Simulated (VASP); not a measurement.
# TiW (Cmmm) in VASP: notebook

The runs below take TiW through single point, with PBEsol.

Program: VASP 6.6.1. These are calculated values, not measurements. Logs are shortened: lines on timing, memory, paths and dates and some standing lists are left out, and cuts for length are marked.

### Step 1. The cell of the first run

The structure is orthorhombic, space group Cmmm (No. 65). Conventional cell: a = 3.187 Å, b = 4.509 Å, c = 4.468 Å, α = 90.00°, β = 90.00°, γ = 90.00°. Within 3.6 Å of Ti (site symmetry mmm) lie 8 W at 2.74 to 3.17 Å and 6 Ti at 2.76 to 3.19 Å. W (site symmetry mmm) has 8 Ti at 2.74 to 3.17 Å and 6 W at 2.76 to 3.19 Å within 3.6 Å.

### Step 2. Single point, PBEsol, collinear spin

Input file INCAR:

```
PREC = Accurate
ENCUT = 520
EDIFF = 1E-6
ISMEAR = -1
SIGMA = 0.08
LREAL = F
LASPH = T
NELM = 150
ALGO = Normal
ISIF = 2
LWAVE = F
LCHARG = F
ISPIN = 2
MAGMOM = 1.2 1.2
LORBIT = 11
NUPDOWN = 2.4
LMAXMIX = 4
GGA = PS
NBANDS = 24
```

Input file KPOINTS:

```
regular mesh
0
Gamma
  15 15 9
```

Input file POSCAR:

```
TiW
1.0
    1.5937252200     -2.2546343387      0.0000000000
    1.5937252200      2.2546343387      0.0000000000
    0.0000000000      0.0000000000      4.4681168022
Ti W
1 1
Direct
    0.0000000000      0.0000000000      0.0000000000
    0.5000000000      0.5000000000      0.5000000000
```

Potentials or basis: VASP PAW PBE potentials, release 64 (Ti_sv, W_sv).

The run is started by

```sh
$ cat potpaw_PBE.64/Ti_sv/POTCAR potpaw_PBE.64/W_sv/POTCAR > POTCAR
$ mpirun -np 1 vasp_std > vasp.out
```

OUTCAR:

```text
PREC = Accurate
   ENCUT = 520
   EDIFF = 1E-6
   ISMEAR = -1
   LREAL = F
   LASPH = T
   NELM = 150
   ISIF = 2
   ISPIN = 2
   LORBIT = 11
   NUPDOWN = 2.4
   GGA = PS

 ion  position               nearest neighbor table
   1  0.000  0.000  0.000-   2 2.74   2 2.74   2 2.74   2 2.74   2 3.17   2 3.17   2 3.17   2 3.17

   2  0.500  0.500  0.500-   1 2.74   1 2.74   1 2.74   1 2.74   1 3.17   1 3.17   1 3.17   1 3.17

  LATTYP: Found a base centered orthorhombic cell.
 ALAT       =     3.1874504400
 B/A-ratio  =     1.4146945222
 C/A-ratio  =     1.4017839293

  Lattice vectors:

 A1 = (   1.5937252200,  -2.2546343387,   0.0000000000)
 A2 = (   1.5937252200,   2.2546343387,   0.0000000000)
 A3 = (   0.0000000000,   0.0000000000,   4.4681168022)

Analysis of symmetry for initial positions (statically):
=====================================================================
 Subroutine PRICEL returns:
 Original cell was already a primitive cell.

 Routine SETGRP: Setting up the symmetry group for a
 base centered orthorhombic supercell.

 Subroutine GETGRP returns: Found  8 space group operations
 (whereof  8 operations were pure point group operations)
 out of a pool of  8 trial point group operations.

The static configuration has the point symmetry D_2h.

Analysis of symmetry for dynamics (positions and initial velocities):
=====================================================================
 Subroutine PRICEL returns:
 Original cell was already a primitive cell.

 Routine SETGRP: Setting up the symmetry group for a
 base centered orthorhombic supercell.

 Subroutine GETGRP returns: Found  8 space group operations
 (whereof  8 operations were pure point group operations)
 out of a pool of  8 trial point group operations.

The dynamic configuration has the point symmetry D_2h.

Analysis of structural, dynamic, and magnetic symmetry:
=====================================================================
 Subroutine PRICEL returns:
 Original cell was already a primitive cell.

 Routine SETGRP: Setting up the symmetry group for a
 base centered orthorhombic supercell.

 Subroutine GETGRP returns: Found  8 space group operations
 (whereof  8 operations were pure point group operations)
 out of a pool of  8 trial point group operations.

The overall configuration has the point symmetry D_2h.
[... 115 lines left out ...]
   EFERMI_NEDOS =   21; number of points for ismear=-14 and -15
   IALGO  =     38    algorithm
   IMIX   =      4    mixing-type and parameters
     AMIX     =   0.40;   BMIX     =  1.00
     AMIX_MAG =   1.60;   BMIX_MAG =  1.00
  volume/ion in A,a.u.               =      16.06       108.35
  Fermi-wavevector in a.u.,A,eV,Ry     =   1.525871  2.883479 31.678219  2.328283
  Thomas-Fermi vector in A             =   2.633982
   LORBIT       =     11    0 simple, 1 ext, 2 COOP (PROOUT), +10 PAW based schemes
   GGA     = PS    functional components
   LHFCALC =     F    Hartree Fock is set to
   AEXX    =    0.0000 exact exchange contribution
   IVDW    =     0    specifies the selected vdW correction
   LEPSILON=     F    determine dielectric tensor
   LRPA    =     F    only Hartree local field effects (RPA)
 spin polarized calculation
  energy-cutoff  :      520.00
  volume of cell :       32.11
 maximum number of plane-waves:       878
 NGX is ok and might be reduce to    24
   NGX = 11   NGY = 11   NGZ = 17

 number of electron      25.9999999 magnetization       2.4000000

 Free energy of the ion-electron system (eV)
  ---------------------------------------------------
  ext. energy  EPLUGINS =         0.00000000
  ---------------------------------------------------
  free energy    TOTEN  =       -21.42931663 eV

  energy without entropy =      -21.39084472  energy(sigma->0) =      -21.41008068

 E-fermi :   9.0919     XC(G=0): -12.8219

 val. band max:       10.8615853618   @ k =  -0.4000   0.2000   0.3333
 cond. band min:       9.0927779837   @ k =   0.2000   0.0667   0.1111
 fundamental gap:     -1.7688073781
 Fermi energy:        10.8651337211

 spin component 1

 k-point     1 :       0.0000    0.0000    0.0000
  band No.  band energies     occupation
      1     -63.8744      1.00000
      2     -46.7610      1.00000
      3     -28.2558      1.00000
      4     -27.7881      1.00000
      5     -27.5262      1.00000
      6     -23.0684      1.00000
[... 637 lines left out ...]
     23      22.5613      0.00000
     24      26.5773      0.00000

 [... further k-points ...]

 spin component 2

 k-point     1 :       0.0000    0.0000    0.0000
  band No.  band energies     occupation
      1     -63.6415      1.00000
      2     -45.7416      1.00000
      3     -27.9118      1.00000
      4     -27.4827      1.00000
      5     -27.2662      1.00000
      6     -22.0998      1.00000
[... 637 lines left out ...]
     23      23.4153      0.00000
     24      27.2927      0.00000

 [... further k-points ...]

------------------------ aborting loop because EDIFF is reached ----------------------------------------

  FORCE on cell =-STRESS in cart. coord.  units (eV):
  Direction    XX          YY          ZZ          XY          YZ          ZX
  --------------------------------------------------------------------------------------
  -------------------------------------------------------------------------------------
  Total        0.4781530     -0.6587068      1.4430233      0.0000000      0.0000000      0.0000000
  in kB       23.8579662    -32.8668927     72.0012208      0.0000000      0.0000000      0.0000000
  external PRESSURE =      20.9974314 kB  Pullay stress =       0.0000000 kB

 VOLUME and BASIS-vectors are now :
 -----------------------------------------------------------------------------
  energy-cutoff  :      520.00
  volume of cell :       32.11
      direct lattice vectors                 reciprocal lattice vectors
     1.593725220 -2.254634339  0.000000000     0.313730368 -0.221765451  0.000000000
     1.593725220  2.254634339  0.000000000     0.313730368  0.221765451  0.000000000
     0.000000000  0.000000000  4.468116802     0.000000000  0.000000000  0.223807936

 POSITION                                       TOTAL-FORCE (eV/Angst)
 -----------------------------------------------------------------------------------
      0.00000      0.00000      0.00000         0.000000      0.000000      0.000000
      1.59373      0.00000      2.23406         0.000000      0.000000      0.000000
 -----------------------------------------------------------------------------------
    total drift:                                0.000000      0.000000     -0.000000

  FREE ENERGIE OF THE ION-ELECTRON SYSTEM (eV)
  ---------------------------------------------------
  free  energy   TOTEN  =       -21.4293166345 eV

  energy  without entropy=      -21.3908447186  energy(sigma->0) =      -21.41008068

 total charge

# of ion       s       p       d       tot
------------------------------------------
    1        2.239   6.167   1.990  10.397
    2        2.423   6.264   3.380  12.068
--------------------------------------------------
tot          4.662  12.432   5.370  22.464

 magnetization (x)

# of ion       s       p       d       tot
------------------------------------------
    1        0.021   0.087   1.076   1.183
    2        0.005   0.097   0.462   0.563
--------------------------------------------------
tot          0.026   0.183   1.538   1.747
```

OSZICAR:

```text
N       E                     dE             d eps       ncg     rms          rms(c)
DAV:   1     0.279596884589E+03    0.27960E+03   -0.13640E+04 30840   0.129E+03
DAV:   2    -0.892769037390E+01   -0.28852E+03   -0.27774E+03 32992   0.405E+02
DAV:   3    -0.224619940099E+02   -0.13534E+02   -0.13326E+02 41096   0.870E+01
DAV:   4    -0.227640067410E+02   -0.30201E+00   -0.30159E+00 34496   0.115E+01
DAV:   5    -0.227712804889E+02   -0.72737E-02   -0.72735E-02 36536   0.158E+00    0.214E+01
DAV:   6    -0.217586470295E+02    0.10126E+01   -0.42286E+00 34632   0.182E+01    0.992E+00
DAV:   7    -0.217076594311E+02    0.50988E-01   -0.43238E+00 36960   0.120E+01    0.469E+00
DAV:   8    -0.214251994224E+02    0.28246E+00   -0.11239E+00 36448   0.675E+00    0.144E+00
DAV:   9    -0.214281335470E+02   -0.29341E-02   -0.42775E-02 32288   0.152E+00    0.914E-01
DAV:  10    -0.214285824774E+02   -0.44893E-03   -0.36314E-03 37272   0.471E-01    0.455E-01
DAV:  11    -0.214292260304E+02   -0.64355E-03   -0.29532E-03 31840   0.443E-01    0.104E-01
DAV:  12    -0.214292984305E+02   -0.72400E-04   -0.41414E-04 44160   0.147E-01    0.573E-02
DAV:  13    -0.214293172458E+02   -0.18815E-04   -0.40088E-05 32656   0.419E-02    0.213E-02
DAV:  14    -0.214293185562E+02   -0.13104E-05   -0.49667E-06 36336   0.137E-02    0.951E-03
DAV:  15    -0.214293168414E+02    0.17148E-05   -0.20819E-06 30184   0.959E-03    0.352E-03
DAV:  16    -0.214293166345E+02    0.20691E-06   -0.13838E-07 16712   0.285E-03
   1 F= -.21429317E+02 E0= -.21410081E+02  d E =-.384719E-01  mag=     2.4000
```

stdout:

```text
POSCAR found type information on POSCAR TiW
 POSCAR found :  2 types and       2 ions
 scaLAPACK will be used
 -----------------------------------------------------------------------------
|                                                                             |
|                                                                             |
|     You enforced a specific xc type in the INCAR file but a different       |
|     I HOPE YOU KNOW WHAT YOU ARE DOING!                                     |
|                                                                             |
 -----------------------------------------------------------------------------

 LDA part: xc-table for (Slater+PW92), standard interpolation
 POSCAR, INCAR and KPOINTS ok, starting setup
 FFT: planning ... GRIDC
 FFT: planning ... GRID_SOFT
 FFT: planning ... GRID
 WAVECAR not read
 entering main loop
```

It took 11 min on 1 thread of Intel Xeon 8259CL, shared host; peak memory 0.47 GiB.

What came out:

| Item | Value |
| --- | --- |
| Free energy | -21.4293 eV |
| Pressure | 2.1 GPa |
| Net moment | 2.40 μB per cell |
| Site moments | Ti +1.18; W +0.56 μB |
| Valence electrons inside the program's atomic spheres | Ti 10.40; W 12.07 |

Caveat: the stress differs along the axes, from -3 to 7 GPa; the PAW data sets were made with another functional, which shifts forces and pressure a little; spin-orbit coupling is left out, which moves the levels of the heavy elements; the total moment is fixed, so each spin has its own Fermi level and the state may be an excited one.

(Continued in part 2 of 2.)
